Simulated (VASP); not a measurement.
# MgTl (Pm-3m) in VASP: a series of runs, part 2 of 2

VASP 6.6.1. The steps go on from the part before.

## (3) Relaxation of cell and atoms, PBEsol

This run uses another cell than the first one, of 23.88 Å³/atom, 1.004 times its volume.

Input file INCAR:

```
SYSTEM = MgTl
PREC     = Accurate       ! precision mode
ENCUT    = 600            ! plane-wave cutoff, eV
EDIFF    = 1E-6           ! SCF threshold, eV
ISMEAR   = 0              ! smearing method
SIGMA    = 0.1            ! smearing width, eV
LREAL    = .FALSE.        ! projectors in reciprocal space
LASPH    = .TRUE.         ! aspherical terms in the spheres
NELM     = 80             ! most SCF steps
ALGO     = Normal         ! electronic algorithm
ISIF     = 3              ! what is computed and relaxed
LWAVE    = .FALSE.        ! write WAVECAR
LCHARG   = .FALSE.        ! write CHGCAR
GGA      = PS             ! functional
IBRION   = 2              ! ionic algorithm
NSW      = 100            ! ionic steps
EDIFFG   = -0.005         ! ionic threshold
```

Input file KPOINTS:

```
Automatic mesh
0
G
  12 12 12
  0 0 0
```

Input file POSCAR:

```
MgTl
1.0
    3.6280000000      0.0000000000      0.0000000000
    0.0000000000      3.6280000000      0.0000000000
    0.0000000000      0.0000000000      3.6280000000
Mg Tl
1 1
Direct
    0.0000000000      0.0000000000      0.0000000000
    0.5000000000      0.5000000000      0.5000000000
```

Potentials or basis: VASP PAW PBE potentials, release 64 (Mg, Tl_d).

On the command line:

```console
$ cat potpaw_PBE.64/Mg/POTCAR potpaw_PBE.64/Tl_d/POTCAR > POTCAR
$ mpirun -np 1 vasp_std > vasp.out
```

OUTCAR:

```text
SYSTEM = MgTl
   PREC = Accurate
   ENCUT = 600
   EDIFF = 1E-6
   ISMEAR = 0
   LREAL = .FALSE.
   LASPH = .TRUE.
   NELM = 80
   ISIF = 3
   GGA = PS
   IBRION = 2
   NSW = 100
   EDIFFG = -0.005

 ion  position               nearest neighbor table
   1  0.000  0.000  0.000-   2 3.14   2 3.14   2 3.14   2 3.14   2 3.14   2 3.14   2 3.14   2 3.14

   2  0.500  0.500  0.500-   1 3.14   1 3.14   1 3.14   1 3.14   1 3.14   1 3.14   1 3.14   1 3.14

  LATTYP: Found a simple cubic cell.
 ALAT       =     3.6280000000

  Lattice vectors:

 A1 = (   3.6280000000,   0.0000000000,   0.0000000000)
 A2 = (   0.0000000000,   3.6280000000,   0.0000000000)
 A3 = (   0.0000000000,   0.0000000000,   3.6280000000)

Analysis of symmetry for initial positions (statically):
=====================================================================
 Subroutine PRICEL returns:
 Original cell was already a primitive cell.

 Routine SETGRP: Setting up the symmetry group for a
 simple cubic supercell.

 Subroutine GETGRP returns: Found 48 space group operations
 (whereof 48 operations were pure point group operations)
 out of a pool of 48 trial point group operations.

The static configuration has the point symmetry O_h .

Analysis of symmetry for dynamics (positions and initial velocities):
=====================================================================
 Subroutine PRICEL returns:
 Original cell was already a primitive cell.

 Routine SETGRP: Setting up the symmetry group for a
 simple cubic supercell.

 Subroutine GETGRP returns: Found 48 space group operations
 (whereof 48 operations were pure point group operations)
 out of a pool of 48 trial point group operations.

The dynamic configuration has the point symmetry O_h .

 Subroutine INISYM returns: Found 48 space group operations
 (whereof 48 operations are pure point group operations),
[... 174 lines left out ...]

  FREE ENERGIE OF THE ION-ELECTRON SYSTEM (eV)
  ---------------------------------------------------
  free  energy   TOTEN  =        -4.5301387375 eV

  energy  without entropy=       -4.5272846642  energy(sigma->0) =       -4.52871170

--------------------------------------- Ionic step        2  -------------------------------------------

 number of electron      15.0000001 magnetization

 Free energy of the ion-electron system (eV)
  ---------------------------------------------------
  ext. energy  EPLUGINS =         0.00000000
  ---------------------------------------------------
  free energy    TOTEN  =        -4.53042643 eV

  energy without entropy =       -4.52762324  energy(sigma->0) =       -4.52902484

 E-fermi :   5.5646     XC(G=0):  -9.8936

 val. band max:        5.4859547488   @ k =   0.5000   0.4167   0.4167
 cond. band min:       5.5753179324   @ k =   0.3333   0.2500   0.2500
 fundamental gap:      0.0893631835
 Fermi energy:         5.5645887647

 k-point     1 :       0.0000    0.0000    0.0000
  band No.  band energies     occupation
      1      -6.2027      2.00000
      2      -6.2027      2.00000
      3      -5.8366      2.00000
      4      -5.8366      2.00000
      5      -5.8366      2.00000
      6      -4.1074      2.00000
      7       8.0085      0.00000
      8       8.0085      0.00000
      9       8.0085      0.00000
     10       9.1005      0.00000
     11      10.8625      0.00000
[... 309 lines left out ...]
 k-point    24 :       0.4167    0.3333    0.0000
  band No.  band energies     occupation
      1      -6.1404      2.00000
      2      -6.0653      2.00000
      3      -5.9484      2.00000
      4      -5.9214      2.00000
      5      -5.7416      2.00000
      6      -1.0325      2.00000
      7       2.5107      2.00000
      8       4.2023      2.00000
      9       7.2412      0.00000
     10      11.4654      0.00000
     11      13.0254      0.00000

 [... further k-points ...]

------------------------ aborting loop because EDIFF is reached ----------------------------------------

  FORCE on cell =-STRESS in cart. coord.  units (eV):
  Direction    XX          YY          ZZ          XY          YZ          ZX
  --------------------------------------------------------------------------------------
  -------------------------------------------------------------------------------------
  Total       -0.0073829     -0.0073829     -0.0073829     -0.0000000     -0.0000000      0.0000000
  in kB       -0.2492424     -0.2492424     -0.2492424     -0.0000000     -0.0000000      0.0000000
  external PRESSURE =      -0.2492424 kB  Pullay stress =       0.0000000 kB

 VOLUME and BASIS-vectors are now :
 -----------------------------------------------------------------------------
  energy-cutoff  :      600.00
  volume of cell :       47.46
      direct lattice vectors                 reciprocal lattice vectors
     3.620532084 -0.000000000  0.000000000     0.276202496  0.000000000  0.000000000
    -0.000000000  3.620532084  0.000000000     0.000000000  0.276202496  0.000000000
    -0.000000000 -0.000000000  3.620532084    -0.000000000 -0.000000000  0.276202496

 POSITION                                       TOTAL-FORCE (eV/Angst)
 -----------------------------------------------------------------------------------
      0.00000      0.00000      0.00000         0.000000      0.000000      0.000000
      1.81027      1.81027      1.81027        -0.000000     -0.000000      0.000000
 -----------------------------------------------------------------------------------
    total drift:                                0.000000      0.000000      0.000000

  FREE ENERGIE OF THE ION-ELECTRON SYSTEM (eV)
  ---------------------------------------------------
  free  energy   TOTEN  =        -4.5304264295 eV

  energy  without entropy=       -4.5276232438  energy(sigma->0) =       -4.52902484

 reached required accuracy - stopping structural energy minimisation
```

Wall time 23 s (1 thread of Intel Xeon 6975P-C (Granite Rapids), shared host); peak memory 0.22 GiB.

What came out:

```
Free energy                            : -4.5304 eV
Relaxed volume                         : 23.73 Å³/atom
Relaxed cell                           : a = 3.621 Å, b = 3.621 Å, c = 3.621 Å, α = 90.00°, β = 90.00°, γ = 90.00°
Space group after relaxing (to 0.05 Å) : Pm-3m (No. 221)
Energy gained by relaxing              : 0.1 meV/atom
Ionic steps                            : 2
Pressure after relaxing                : 0.0 GPa
Band gap on the k mesh                 : none (metal or under the smearing width)
```

The path:
```csv
step,energy change (eV),largest force (eV/Å),pressure (GPa),volume (Å³)
1,0.0000,0.0000,-0.29,47.75
2,-0.0003,0.0000,-0.02,47.46
```

Final structure:
```cif
data_structure
_symmetry_space_group_name_H-M 'P 1'
_symmetry_Int_Tables_number 1
_cell_length_a 3.6205
_cell_length_b 3.6205
_cell_length_c 3.6205
_cell_angle_alpha 90.000
_cell_angle_beta 90.000
_cell_angle_gamma 90.000
_cell_volume 47.46
loop_
_atom_site_label
_atom_site_type_symbol
_atom_site_fract_x
_atom_site_fract_y
_atom_site_fract_z
_atom_site_occupancy
Mg1 Mg 0.00000 0.00000 0.00000 1
Tl1 Tl 0.50000 0.50000 0.50000 1
```

Caveat: the PAW data sets were made with another functional, which shifts forces and pressure a little. The run has no spin-orbit coupling, so splittings on Tl are missing.

## (4) Single point, PBEsol

This run uses another cell than the first one, of 23.88 Å³/atom, 1.004 times its volume.

Input file INCAR:

```
PREC = Accurate
ENCUT = 520
EDIFF = 1E-6
ISMEAR = 0
SIGMA = 0.1
LREAL = F
LASPH = T
NELM = 100
ALGO = Normal
ISIF = 2
LWAVE = F
LCHARG = F
GGA = PS
NBANDS = 14
```

Input file KPOINTS:

```
Automatic mesh
0
Gamma
  6 6 6
```

POSCAR is that of step 3.

On the command line:

```console
$ cat potpaw_PBE.64/Mg/POTCAR potpaw_PBE.64/Tl_d/POTCAR > POTCAR
$ mpirun -np 1 vasp_std > vasp.out
```

It took 5 s on 1 thread of Intel Xeon 6975P-C (Granite Rapids), shared host; peak memory 0.16 GiB.

The run converged. Its results:

```
Free energy            : -4.5399 eV
Pressure               : 0.0 GPa
Band gap on the k mesh : none (metal or under the smearing width)
```

Levels at points of the mesh, in eV from the Fermi level:
| k point | band 5 | band 6 | band 7 | band 8 | band 9 | band 10 |
| --- | --- | --- | --- | --- | --- | --- |
| (0.00, 0.00, 0.00) | -11.38 | -9.62 | 2.45 | 2.45 | 2.45 | 3.50 |
| (0.50, 0.00, 0.00) | -11.36 | -7.38 | -4.88 | 4.69 | 4.69 | 6.02 |
| (0.50, 0.50, 0.00) | -11.18 | -5.47 | -2.58 | -2.58 | -0.21 | 7.27 |
| (0.50, 0.50, 0.50) | -11.18 | -3.64 | -0.28 | -0.28 | -0.28 | 2.11 |

Caveat: the PAW data sets were made with another functional, which shifts forces and pressure a little. Spin-orbit coupling is left out, which matters for the levels of Tl.

## (5) The runs side by side

| task | cell | k mesh | cutoff (eV) | gap on the mesh (eV) | pressure (GPa) |
| --- | --- | --- | --- | --- | --- |
| single point | Pm-3m, 23.78 Å³/atom | 12 × 12 × 12 | 520 | none | -0.2 |
| relaxation of cell and atoms | relaxed | 12 × 12 × 12 | 600 | none | 0.0 |
| single point | Pm-3m, 23.88 Å³/atom | 6 × 6 × 6 | 520 | none | 0.0 |

Alike in all rows: level PBEsol; potentials or basis VASP PAW PBE potentials, release 64 (Mg, Tl_d); no spin polarisation; smearing gaussian 0.1 eV.

Caveats: the PAW data sets were made with another functional, which shifts forces and pressure a little.

Total energies depend on the potentials used, so only differences within one code and one set of settings carry meaning.
